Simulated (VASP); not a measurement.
# PbAu2 (Fd-3m) in VASP: relaxation of cell and atoms with PBEsol+D3(BJ)

Aim: the relaxation of cell and atoms of PbAu2 with PBEsol+D3(BJ).

Everything below comes from runs of VASP 6.6.1. Logs are shortened: lines on timing, memory, paths and dates and some standing lists are left out, and cuts for length are marked.

## 1. The cell of the first run

Symmetry: Fd-3m, No. 227, cubic system. Conventional cell: a = 7.852 Å, b = 7.852 Å, c = 7.852 Å, α = 90.00°, β = 90.00°, γ = 90.00°. Within 4.3 Å of Pb (site symmetry -43m) lie 12 Au at 3.26 Å and 4 Pb at 3.40 Å. Within 3.7 Å of Au (site symmetry -3m) lie 6 Au at 2.78 Å and 6 Pb at 3.26 Å.

## 2. Relaxation of cell and atoms, PBEsol+D3(BJ)

INCAR

```
SYSTEM = PbAu2
PREC = Accurate
ENCUT = 600
EDIFF = 1E-7
ISMEAR = 0
SIGMA = 0.1
LREAL = .FALSE.
LASPH = .TRUE.
NELM = 100
ALGO = Normal
ISIF = 3
LWAVE = .FALSE.
LCHARG = .FALSE.
GGA = PS
IVDW = 12
IBRION = 2
NSW = 100
EDIFFG = -0.002
```

KPOINTS

```
regular mesh
0
G
  8 8 8
  0 0 0
```

POSCAR

```
PbAu2
1.0
    0.0000000000      3.9258710115      3.9258710115
    3.9258710115      0.0000000000      3.9258710115
    3.9258710115      3.9258710115      0.0000000000
Pb Au
2 4
Direct
    0.0000000000      0.0000000000      0.0000000000
    0.2500000000      0.2500000000      0.2500000000
    0.6250000000      0.6250000000      0.6250000000
    0.1250000000      0.6250000000      0.6250000000
    0.6250000000      0.6250000000      0.1250000000
    0.6250000000      0.1250000000      0.6250000000
```

Potentials or basis: VASP PAW PBE potentials, release 64 (Pb_d, Au).

The run is started by

```console
> cat potpaw_PBE.64/Pb_d/POTCAR potpaw_PBE.64/Au/POTCAR > POTCAR
> mpirun -np 1 vasp_std > vasp.out
```

OUTCAR:

```text
SYSTEM = PbAu2
   PREC = Accurate
   ENCUT = 600
   EDIFF = 1E-7
   ISMEAR = 0
   LREAL = .FALSE.
   LASPH = .TRUE.
   NELM = 100
   ISIF = 3
   GGA = PS
   IVDW = 12
   IBRION = 2
   NSW = 100
   EDIFFG = -0.002
 IVDW          = 12

 ion  position               nearest neighbor table
   1  0.000  0.000  0.000-   3 3.26   5 3.26   3 3.26   5 3.26   4 3.26   6 3.26   4 3.26   6 3.26
                             6 3.26   3 3.26   5 3.26   4 3.26   2 3.40   2 3.40   2 3.40   2 3.40
   2  0.250  0.250  0.250-   4 3.26   6 3.26   4 3.26   6 3.26   3 3.26   5 3.26   3 3.26   5 3.26
                             3 3.26   5 3.26   4 3.26   6 3.26   1 3.40   1 3.40   1 3.40   1 3.40
   3  0.625  0.625  0.625-   4 2.78   5 2.78   6 2.78   5 2.78   6 2.78   4 2.78   1 3.26   2 3.26
                             1 3.26   2 3.26   1 3.26   2 3.26
   4  0.125  0.625  0.625-   3 2.78   5 2.78   6 2.78   3 2.78   5 2.78   6 2.78   2 3.26   2 3.26
                             1 3.26   1 3.26   2 3.26   1 3.26
   5  0.625  0.625  0.125-   3 2.78   3 2.78   4 2.78   6 2.78   6 2.78   4 2.78   1 3.26   2 3.26
                             1 3.26   2 3.26   1 3.26   2 3.26
   6  0.625  0.125  0.625-   3 2.78   5 2.78   3 2.78   4 2.78   5 2.78   4 2.78   2 3.26   2 3.26
                             1 3.26   1 3.26   1 3.26   2 3.26

  LATTYP: Found a face centered cubic cell.
 ALAT       =     7.8517420230

  Lattice vectors:

 A1 = (   0.0000000000,   3.9258710115,   3.9258710115)
 A2 = (   3.9258710115,   0.0000000000,   3.9258710115)
 A3 = (   3.9258710115,   3.9258710115,   0.0000000000)

Analysis of symmetry for initial positions (statically):
=====================================================================
 Subroutine PRICEL returns:
 Original cell was already a primitive cell.

 Routine SETGRP: Setting up the symmetry group for a
 face centered cubic supercell.

 Subroutine GETGRP returns: Found 48 space group operations
 (whereof 24 operations were pure point group operations)
 out of a pool of 48 trial point group operations.

The static configuration has the point symmetry T_d .
 The point group associated with its full space group is O_h .

Analysis of symmetry for dynamics (positions and initial velocities):
=====================================================================
 Subroutine PRICEL returns:
 Original cell was already a primitive cell.

 Routine SETGRP: Setting up the symmetry group for a
 face centered cubic supercell.

 Subroutine GETGRP returns: Found 48 space group operations
 (whereof 24 operations were pure point group operations)
 out of a pool of 48 trial point group operations.

The dynamic configuration has the point symmetry T_d .
 The point group associated with its full space group is O_h .

 Subroutine INISYM returns: Found 48 space group operations
 (whereof 24 operations are pure point group operations),
 and found     1 'primitive' translations

----------------------------------------------------------------------------------------
[... 93 lines left out ...]
   ISTART =      0    job   : 0-new  1-cont  2-samecut
   ICHARG =      2    charge: 1-file 2-atom 10-const
   ISPIN  =      1    spin polarized calculation?
   LNONCOLLINEAR =      F non collinear calculations
   LSORBIT =      F    spin-orbit coupling
   LASPH  =      T    aspherical Exc in radial PAW
   ENCUT  =  600.0 eV  44.10 Ry    6.64 a.u.  11.09 11.09 11.09*2*pi/ulx,y,z
   NELM   =    100;   NELMIN=  2; NELMDL= -5     # of ELM steps
   EDIFF  = 0.1E-06   stopping-criterion for ELM
   LREAL  =      F    real-space projection
   EDIFFG = -.2E-02   stopping-criterion for IOM
   NSW    =    100    number of steps for IOM
   IBRION =      2    ionic relax: 0-MD 1-quasi-New 2-CG
   NFREE  =      1    steps in history (QN), initial steepest desc. (CG)
   ISIF   =      3    stress and relaxation
   ISYM   =      2    0-nonsym 1-usesym 2-fastsym
   POTIM  = 0.5000    time-step for ionic-motion
   TEBEG  =    0.0;   TEEND  =   0.0 temperature during run
   PSTRESS=    0.0 pullay stress
   NELECT =      72.0000    total number of electrons
   NUPDOWN=      -1.0000    fix difference up-down
   EMIN   =  10.00;   EMAX   =-10.00  energy-range for DOS
   EFERMI =   0.00;   METHOD = LEGACY
   ISMEAR =     0;   SIGMA  =   0.10  broadening in eV -4-tet -1-fermi 0-gaus
   EFERMI_NEDOS =   21; number of points for ismear=-14 and -15
   IALGO  =     38    algorithm
   IMIX   =      4    mixing-type and parameters
     AMIX     =   0.40;   BMIX     =  1.00
     AMIX_MAG =   1.60;   BMIX_MAG =  1.00
  volume/ion in A,a.u.               =      20.17       136.11
  Fermi-wavevector in a.u.,A,eV,Ry     =   1.376912  2.601987 25.795118  1.895888
  Thomas-Fermi vector in A             =   2.502114
   LORBIT       =      0    0 simple, 1 ext, 2 COOP (PROOUT), +10 PAW based schemes
   GGA     = PS    functional components
   LHFCALC =     F    Hartree Fock is set to
   AEXX    =    0.0000 exact exchange contribution
   IVDW    =    12    specifies the selected vdW correction
   LEPSILON=     F    determine dielectric tensor
   LRPA    =     F    only Hartree local field effects (RPA)
 conjugate gradient relaxation of ions
 non-spin polarized calculation
 Gauss-broadening in eV      SIGMA  =   0.10
  energy-cutoff  :      600.00
  volume of cell :      121.01
 maximum number of plane-waves:      4056
 NGX is ok and might be reduce to    48
   NGX = 23   NGY = 23   NGZ = 23

--------------------------------------- Ionic step        1  -------------------------------------------

 number of electron      72.0000000 magnetization

 Free energy of the ion-electron system (eV)
  ---------------------------------------------------
  ext. energy  EPLUGINS =         0.00000000
  ---------------------------------------------------
  free energy    TOTEN  =       -23.96358496 eV

  energy without entropy =      -23.95600813  energy(sigma->0) =      -23.95979655

------------------------ aborting loop because EDIFF is reached ----------------------------------------

 Edisp (eV)   -3.46196

 E8    (eV) :    -2.4110
[... 79 lines left out ...]
--------------------------------------- Ionic step        3  -------------------------------------------

 number of electron      71.9999999 magnetization

 Free energy of the ion-electron system (eV)
  ---------------------------------------------------
  ext. energy  EPLUGINS =         0.00000000
  ---------------------------------------------------
  free energy    TOTEN  =       -23.95886717 eV

  energy without entropy =      -23.95127494  energy(sigma->0) =      -23.95507105

 E-fermi :   8.9477     XC(G=0): -12.0794

 val. band max:        8.9124860749   @ k =   0.1250   0.0000   0.0000
 cond. band min:       8.9642518757   @ k =  -0.2500   0.3750   0.1250
 fundamental gap:      0.0517658008
 Fermi energy:         8.9476572578

 k-point     1 :       0.0000    0.0000    0.0000
  band No.  band energies     occupation
      1      -7.8633      2.00000
      2      -7.8633      2.00000
      3      -7.8633      2.00000
      4      -7.8377      2.00000
      5      -7.8377      2.00000
      6      -7.6775      2.00000
[... 1093 lines left out ...]
     42      13.5927      0.00000
     43      15.0140      0.00000

 [... further k-points ...]

------------------------ aborting loop because EDIFF is reached ----------------------------------------

 Edisp (eV)   -3.46676

 E8    (eV) :    -2.4144
[... 29 lines left out ...]
  FREE ENERGIE OF THE ION-ELECTRON SYSTEM (eV)
  ---------------------------------------------------
  free  energy   TOTEN  =       -27.4256265091 eV

  energy  without entropy=      -27.4180342842  energy(sigma->0) =      -27.42183040

 reached required accuracy - stopping structural energy minimisation
```

Wall time 5.5 min (1 thread of Intel Xeon Platinum 8559C (Emerald Rapids), shared host); peak memory 0.43 GiB.

Results:

| Item | Value |
| --- | --- |
| Free energy | -27.4256 eV |
| Relaxed volume | 20.14 Å³/atom |
| Relaxed cell | a = 5.550 Å, b = 5.550 Å, c = 5.550 Å, α = 60.00°, β = 60.00°, γ = 60.00° |
| Space group after relaxing (to 0.1 Å) | Fd-3m (No. 227) |
| Energy gained by relaxing | 0.0 meV/atom |
| Ionic steps | 3 |
| Pressure after relaxing | 0.0 GPa |
| Band gap on the k mesh | zero (bands 36 and 37 overlap by 0.05 eV) |
| Dispersion energy per atom | -0.578 eV |

Final structure:
```cif
data_structure
_symmetry_space_group_name_H-M 'P 1'
_symmetry_Int_Tables_number 1
_cell_length_a 5.5495
_cell_length_b 5.5495
_cell_length_c 5.5495
_cell_angle_alpha 60.000
_cell_angle_beta 60.000
_cell_angle_gamma 60.000
_cell_volume 120.85
loop_
_atom_site_label
_atom_site_type_symbol
_atom_site_fract_x
_atom_site_fract_y
_atom_site_fract_z
_atom_site_occupancy
Pb1 Pb 0.00000 0.00000 0.00000 1
Pb2 Pb 0.25000 0.25000 0.25000 1
Au1 Au 0.62500 0.62500 0.62500 1
Au2 Au 0.12500 0.62500 0.62500 1
Au3 Au 0.62500 0.62500 0.12500 1
Au4 Au 0.62500 0.12500 0.62500 1
```

Levels at points of the mesh, in eV from the Fermi level:
| k point | band 32 | band 33 | band 34 | band 35 | band 36 | band 37 | band 38 | band 39 | band 40 | band 41 |
| --- | --- | --- | --- | --- | --- | --- | --- | --- | --- | --- |
| (0.00, 0.00, 0.00) | -1.41 | -1.41 | -1.10 | -1.10 | -1.10 | 0.32 | 1.44 | 1.44 | 1.44 | 2.83 |
| (0.50, 0.00, 0.00) | -3.01 | -2.08 | -1.41 | -1.06 | -1.06 | 1.44 | 1.44 | 1.76 | 3.94 | 4.76 |
| (0.50, 0.50, 0.00) | -3.12 | -3.01 | -3.01 | -0.85 | -0.85 | 2.89 | 2.89 | 4.27 | 4.27 | 5.15 |

Caveat: the PAW data sets were made with another functional, which shifts forces and pressure a little; spin-orbit coupling is left out, which moves the levels of the heavy elements.

The gap in the log of VASP goes by the Fermi energy; the results here count the filled bands.